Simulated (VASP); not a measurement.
# Ge2W (I4/mmm) in VASP: notebook

The runs below take Ge2W through single point, with PBE.

All numbers are computed with VASP 6.6.1; they aren't measurements. Logs are shortened: lines on timing, memory, paths and dates and some standing lists are left out, and cuts for length are marked.

### 1 The crystal as given

The structure is tetragonal, space group I4/mmm (No. 139). Conventional cell: a = 3.321 Å, b = 3.321 Å, c = 8.195 Å, α = 90.00°, β = 90.00°, γ = 90.00°. Ge (site symmetry 4mm) is surrounded by 5 Ge at 2.72 to 2.73 Å and 5 W at 2.72 to 2.73 Å. Around W (site symmetry 4/mmm) lie 10 Ge at 2.72 to 2.73 Å.

### 2 Single point, PBE

Input file INCAR:

```
PREC = Accurate
ENCUT = 520
EDIFF = 1E-6
ISMEAR = -1
SIGMA = 0.1
LREAL = False
LASPH = True
NELM = 100
ALGO = Normal
ISIF = 2
LWAVE = False
LCHARG = False
GGA = PE
NBANDS = 28
```

Input file KPOINTS:

```
Automatic mesh
0
Gamma
  6 6 6
```

Input file POSCAR:

```
Ge2W
1.0
    0.0000000000      3.3212950000      0.0000000000
    3.3212950000      0.0000000000      0.0000000000
    1.6606470000      1.6606470000     -4.0975970000
Ge W
2 1
Direct
    0.3333000000      0.3333000000      0.3334000000
    0.6667000000      0.6667000000      0.6666000000
    0.0000000000      0.0000000000      0.0000000000
```

Potentials or basis: VASP PAW PBE potentials, release 64 (Ge_d, W_sv).

Launch:

```bash
> cat potpaw_PBE.64/Ge_d/POTCAR potpaw_PBE.64/W_sv/POTCAR > POTCAR
> mpirun -np 1 vasp_std > vasp.out
```

OUTCAR:

```text
PREC = Accurate
   ENCUT = 520
   EDIFF = 1E-6
   ISMEAR = -1
   LREAL = False
   LASPH = True
   NELM = 100
   ISIF = 2
   GGA = PE

 ion  position               nearest neighbor table
   1  0.333  0.333  0.333-   2 2.72   2 2.72   2 2.72   2 2.72   3 2.72   3 2.72   3 2.72   3 2.72
                             3 2.73   2 2.73
   2  0.667  0.667  0.667-   1 2.72   1 2.72   1 2.72   1 2.72   3 2.72   3 2.72   3 2.72   3 2.72
                             3 2.73   1 2.73
   3  0.000  0.000  0.000-   1 2.72   2 2.72   2 2.72   2 2.72   1 2.72   1 2.72   2 2.72   1 2.72
                             1 2.73   2 2.73

  LATTYP: Found a body centered tetragonal cell.
 ALAT       =     3.3212950000
 C/A-ratio  =     2.4674694660

  Lattice vectors:

 A1 = (  -1.6606470000,   1.6606480000,   4.0975970000)
 A2 = (   1.6606480000,  -1.6606470000,   4.0975970000)
 A3 = (   1.6606470000,   1.6606470000,  -4.0975970000)

Analysis of symmetry for initial positions (statically):
=====================================================================
 Subroutine PRICEL returns:
 Original cell was already a primitive cell.

 Routine SETGRP: Setting up the symmetry group for a
 body centered tetragonal supercell.

 Subroutine GETGRP returns: Found 16 space group operations
 (whereof 16 operations were pure point group operations)
 out of a pool of 16 trial point group operations.

The static configuration has the point symmetry D_4h.

Analysis of symmetry for dynamics (positions and initial velocities):
=====================================================================
 Subroutine PRICEL returns:
 Original cell was already a primitive cell.

 Routine SETGRP: Setting up the symmetry group for a
 body centered tetragonal supercell.

 Subroutine GETGRP returns: Found 16 space group operations
 (whereof 16 operations were pure point group operations)
 out of a pool of 16 trial point group operations.

The dynamic configuration has the point symmetry D_4h.

 Subroutine INISYM returns: Found 16 space group operations
 (whereof 16 operations are pure point group operations),
 and found     1 'primitive' translations

----------------------------------------------------------------------------------------

                                     Primitive cell

  volume of cell :      45.2006

  direct lattice vectors                    reciprocal lattice vectors
     0.000000000  3.321295000  0.000000000     0.000000000  0.301087377  0.122022700
     3.321295000  0.000000000  0.000000000     0.301087377  0.000000000  0.122022700
     1.660647000  1.660647000 -4.097597000     0.000000000  0.000000000 -0.244045473

  length of vectors
     3.321295000  3.321295000  4.722901448     0.324874049  0.324874049  0.244045473

  position of ions in fractional coordinates (direct lattice)
     0.333300000  0.333300000  0.333400000
     0.666700000  0.666700000  0.666600000
     0.000000000  0.000000000  0.000000000

  ion indices of the primitive-cell ions
   primitive index   ion index
                 1           1
                 2           2
                 3           3

----------------------------------------------------------------------------------------

 KPOINTS: Automatic mesh

Automatic generation of k-mesh.
 Grid dimensions read from file:
 generate k-points for:    6    6    6

 Generating k-lattice:

  Cartesian coordinates                     Fractional coordinates (reciprocal lattice)
     0.000000000  0.050181230  0.020337117     0.166666667  0.000000000  0.000000000
     0.050181230  0.000000000  0.020337117     0.000000000  0.166666667  0.000000000
     0.000000000  0.000000000 -0.040674246     0.000000000  0.000000000  0.166666667

  Length of vectors
     0.054145675  0.054145675  0.040674246

  Shift w.r.t. Gamma in fractional coordinates (k-lattice)
     0.000000000  0.000000000  0.000000000

 Subroutine IBZKPT returns following result:
 ===========================================

 Found     30 irreducible k-points:

 Following reciprocal coordinates:
            Coordinates               Weight
  0.000000  0.000000  0.000000      1.000000
  0.166667  0.000000 -0.000000      8.000000
  0.333333  0.000000 -0.000000      8.000000
  0.500000  0.000000 -0.000000      4.000000
  0.166667  0.166667 -0.000000      8.000000
  0.333333  0.166667 -0.000000     16.000000
[... 16 lines left out ...]
 -0.333333 -0.333333  0.166667      4.000000
 -0.166667 -0.333333  0.166667     16.000000
 [... further k-points ...]
   k-points           NKPTS =     30   k-points in BZ     NKDIM =     30   number of bands    NBANDS=     28
   number of dos      NEDOS =    301   number of ions     NIONS =      3
   total plane-waves  NPLWV =  28224
   dimension x,y,z NGX =    28 NGY =   28 NGZ =   36
   dimension x,y,z NGXF=    56 NGYF=   56 NGZF=   72
   ions per type =               2   1
   NGX,Y,Z   is equivalent  to a cutoff of  14.02, 14.02, 12.67 a.u.
   NGXF,Y,Z  is equivalent  to a cutoff of  28.03, 28.03, 25.34 a.u.
 SYSTEM =  unknown system
   PREC   = accura    normal or accurate (medium, high low for compatibility)
   ISTART =      0    job   : 0-new  1-cont  2-samecut
   ICHARG =      2    charge: 1-file 2-atom 10-const
   ISPIN  =      1    spin polarized calculation?
   LNONCOLLINEAR =      F non collinear calculations
   LSORBIT =      F    spin-orbit coupling
   LASPH  =      T    aspherical Exc in radial PAW
   ENCUT  =  520.0 eV  38.22 Ry    6.18 a.u.   6.18  6.18  8.78*2*pi/ulx,y,z
   NELM   =    100;   NELMIN=  2; NELMDL= -5     # of ELM steps
   EDIFF  = 0.1E-05   stopping-criterion for ELM
   LREAL  =      F    real-space projection
   EDIFFG = 0.1E-04   stopping-criterion for IOM
   NSW    =      0    number of steps for IOM
   IBRION =     -1    ionic relax: 0-MD 1-quasi-New 2-CG
   NFREE  =      0    steps in history (QN), initial steepest desc. (CG)
   ISIF   =      2    stress and relaxation
   ISYM   =      2    0-nonsym 1-usesym 2-fastsym
   POTIM  = 0.5000    time-step for ionic-motion
   TEBEG  =    0.0;   TEEND  =   0.0 temperature during run
   PSTRESS=    0.0 pullay stress
   NELECT =      42.0000    total number of electrons
   NUPDOWN=      -1.0000    fix difference up-down
   EMIN   =  10.00;   EMAX   =-10.00  energy-range for DOS
   EFERMI =   0.00;   METHOD = LEGACY
   ISMEAR =    -1;   SIGMA  =   0.10  broadening in eV -4-tet -1-fermi 0-gaus
   EFERMI_NEDOS =   21; number of points for ismear=-14 and -15
   IALGO  =     38    algorithm
   IMIX   =      4    mixing-type and parameters
     AMIX     =   0.40;   BMIX     =  1.00
     AMIX_MAG =   1.60;   BMIX_MAG =  1.00
  volume/ion in A,a.u.               =      15.07       101.68
  Fermi-wavevector in a.u.,A,eV,Ry     =   1.597509  3.018854 34.722528  2.552034
  Thomas-Fermi vector in A             =   2.695104
   LORBIT       =      0    0 simple, 1 ext, 2 COOP (PROOUT), +10 PAW based schemes
   GGA     = PE    functional components
   LHFCALC =     F    Hartree Fock is set to
   AEXX    =    0.0000 exact exchange contribution
   IVDW    =     0    specifies the selected vdW correction
   LEPSILON=     F    determine dielectric tensor
   LRPA    =     F    only Hartree local field effects (RPA)
 non-spin polarized calculation
  energy-cutoff  :      520.00
  volume of cell :       45.20
 maximum number of plane-waves:      1236
 NGX is ok and might be reduce to    28
   NGX = 13   NGY = 13   NGZ = 17

 number of electron      42.0000007 magnetization

 Free energy of the ion-electron system (eV)
  ---------------------------------------------------
  ext. energy  EPLUGINS =         0.00000000
  ---------------------------------------------------
  free energy    TOTEN  =       -21.73779296 eV

  energy without entropy =      -21.70275130  energy(sigma->0) =      -21.72027213

 E-fermi :  10.2683     XC(G=0): -12.9784

 val. band max:       10.2680139433   @ k =   0.5000   0.0000  -0.0000
 cond. band min:      10.3328256636   @ k =   0.3333   0.3333  -0.0000
 fundamental gap:      0.0648117203
 Fermi energy:        10.2682620305

 k-point     1 :       0.0000    0.0000    0.0000
  band No.  band energies     occupation
      1     -63.7798      2.00000
      2     -28.0245      2.00000
      3     -27.9736      2.00000
      4     -27.9736      2.00000
      5     -14.5470      2.00000
      6     -14.5399      2.00000
[... 20 lines left out ...]
     27      15.5217      0.00000
     28      15.5217      0.00000

 k-point     2 :       0.1667    0.0000   -0.0000
  band No.  band energies     occupation
      1     -63.7787      2.00000
      2     -28.0214      2.00000
      3     -28.0103      2.00000
      4     -27.9704      2.00000
      5     -14.5499      2.00000
      6     -14.5321      2.00000
[... 20 lines left out ...]
     27      16.0885      0.00000
     28      18.0224      0.00000

 k-point     3 :       0.3333    0.0000   -0.0000
  band No.  band energies     occupation
      1     -63.7765      2.00000
      2     -28.0829      2.00000
      3     -28.0151      2.00000
      4     -27.9639      2.00000
      5     -14.5584      2.00000
      6     -14.5325      2.00000
[... 20 lines left out ...]
     27      17.1161      0.00000
     28      18.9387      0.00000

 k-point     4 :       0.5000    0.0000   -0.0000
  band No.  band energies     occupation
      1     -63.7754      2.00000
      2     -28.1187      2.00000
      3     -28.0120      2.00000
      4     -27.9606      2.00000
      5     -14.5649      2.00000
      6     -14.5415      2.00000
[... 578 lines left out ...]
     27      17.5613      0.00000
     28      17.8171      0.00000

 k-point    23 :      -0.3333   -0.3333    0.1667
  band No.  band energies     occupation
      1     -63.7732      2.00000
      2     -28.0708      2.00000
      3     -28.0688      2.00000
      4     -28.0065      2.00000
      5     -14.5428      2.00000
      6     -14.5421      2.00000
[... 20 lines left out ...]
     27      17.8327      0.00000
     28      18.3317      0.00000

 k-point    24 :      -0.1667   -0.3333    0.1667
  band No.  band energies     occupation
      1     -63.7754      2.00000
      2     -28.0785      2.00000
      3     -28.0141      2.00000
      4     -27.9994      2.00000
      5     -14.5557      2.00000
      6     -14.5541      2.00000
[... 20 lines left out ...]
     27      17.6988      0.00000
     28      18.9668      0.00000

 [... further k-points ...]
[... 5 lines left out ...]
  --------------------------------------------------------------------------------------
  -------------------------------------------------------------------------------------
  Total        1.1345648      1.1345648      1.4192122      0.0000000      0.0000002      0.0000002
  in kB       40.2157114     40.2157114     50.3053043      0.0000000      0.0000061      0.0000061
  external PRESSURE =      43.5789090 kB  Pullay stress =       0.0000000 kB

 VOLUME and BASIS-vectors are now :
 -----------------------------------------------------------------------------
  energy-cutoff  :      520.00
  volume of cell :       45.20
      direct lattice vectors                 reciprocal lattice vectors
     0.000000000  3.321295000  0.000000000     0.000000000  0.301087377  0.122022700
     3.321295000  0.000000000  0.000000000     0.301087377  0.000000000  0.122022700
     1.660647000  1.660647000 -4.097597000     0.000000000  0.000000000 -0.244045473

 POSITION                                       TOTAL-FORCE (eV/Angst)
 -----------------------------------------------------------------------------------
      1.66065      1.66065     -1.36614         0.000000      0.000000      0.572219
      3.32129      3.32129     -2.73146        -0.000000     -0.000000     -0.572219
      0.00000      0.00000      0.00000        -0.000000     -0.000000      0.000000
 -----------------------------------------------------------------------------------
    total drift:                                0.000000      0.000000     -0.000000

  FREE ENERGIE OF THE ION-ELECTRON SYSTEM (eV)
  ---------------------------------------------------
  free  energy   TOTEN  =       -21.7377929555 eV

  energy  without entropy=      -21.7027512961  energy(sigma->0) =      -21.72027213
```

It took 17 s on 1 thread of Intel Xeon 6975P-C (Granite Rapids), shared host; peak memory 0.19 GiB.

What came out:

```
Free energy            : -21.7378 eV
Pressure               : 4.4 GPa
Largest force          : 0.572 eV/Å
Band gap on the k mesh : none (metal or under the smearing width)
```

Forces on the atoms (eV/Å):
```
Ge   0.000  0.000  0.572
Ge   0.000  0.000 -0.572
W    0.000  0.000  0.000
```

Caveat: the cell's inner coordinates are idealised or old, which leaves forces on the atoms.

### 3 Single point, PBE

Input file INCAR:

```
PREC = Accurate
ENCUT = 520
EDIFF = 1E-7
ISMEAR = -1
SIGMA = 0.1
LREAL = F
LASPH = T
NELM = 100
ALGO = Fast
ISIF = 2
LWAVE = F
LCHARG = F
GGA = PE
ISYM = 0
NBANDS = 28
```

Input file KPOINTS:

```
regular mesh
0
Gamma
  6 6 6
```

POSCAR is that of step 2.

Potentials or basis: VASP PAW PBE potentials, release 64 (Ge_d, W_sv).

Launch:

```bash
> cat potpaw_PBE.64/Ge_d/POTCAR potpaw_PBE.64/W_sv/POTCAR > POTCAR
> mpirun -np 1 vasp_std > vasp.out
```

Run time: 80 s. Hardware: 1 thread of Intel Xeon 6975P-C (Granite Rapids), shared host; peak memory 0.26 GiB.

The run converged. Its results:

```yaml
Free_energy: -21.7378 eV
Pressure: 4.4 GPa
Largest_force: 0.572 eV/Å
Band_gap_on_the_k_mesh: none (metal or under the smearing width)
```

Forces on the atoms (eV/Å):
```
Ge   0.000  0.000  0.572
Ge   0.000  0.000 -0.572
W    0.000  0.000  0.000
```

Stress tensor (GPa, compression positive):
```
4.07 0.00 0.00
0.00 4.07 0.00
0.00 0.00 5.08
```

Levels at points of the mesh, in eV from the Fermi level:
| k point | band 19 | band 20 | band 21 | band 22 | band 23 | band 24 |
| --- | --- | --- | --- | --- | --- | --- |
| (0.00, 0.00, 0.00) | -2.58 | -2.58 | 0.78 | 2.16 | 3.57 | 3.57 |
| (0.50, 0.00, 0.00) | -2.39 | -2.28 | 0.00 | 2.31 | 3.09 | 3.16 |
| (0.00, 0.50, 0.50) | -2.39 | -2.28 | 0.00 | 2.31 | 3.09 | 3.16 |
| (0.50, 0.00, 0.50) | -2.39 | -2.28 | 0.00 | 2.31 | 3.09 | 3.16 |
| (0.00, 0.50, 0.00) | -2.39 | -2.28 | 0.00 | 2.31 | 3.09 | 3.16 |
| (0.50, 0.50, 0.00) | -4.56 | -2.81 | -1.30 | 2.53 | 2.57 | 2.57 |
| (0.50, 0.50, 0.50) | -4.56 | -2.81 | -1.30 | 2.53 | 2.57 | 2.57 |
| (0.00, 0.00, 0.50) | -0.76 | -0.76 | -0.39 | -0.39 | 0.82 | 2.80 |

Caveat: the cell's inner coordinates are idealised or old, which leaves forces on the atoms.

[end of part 1 of 2]
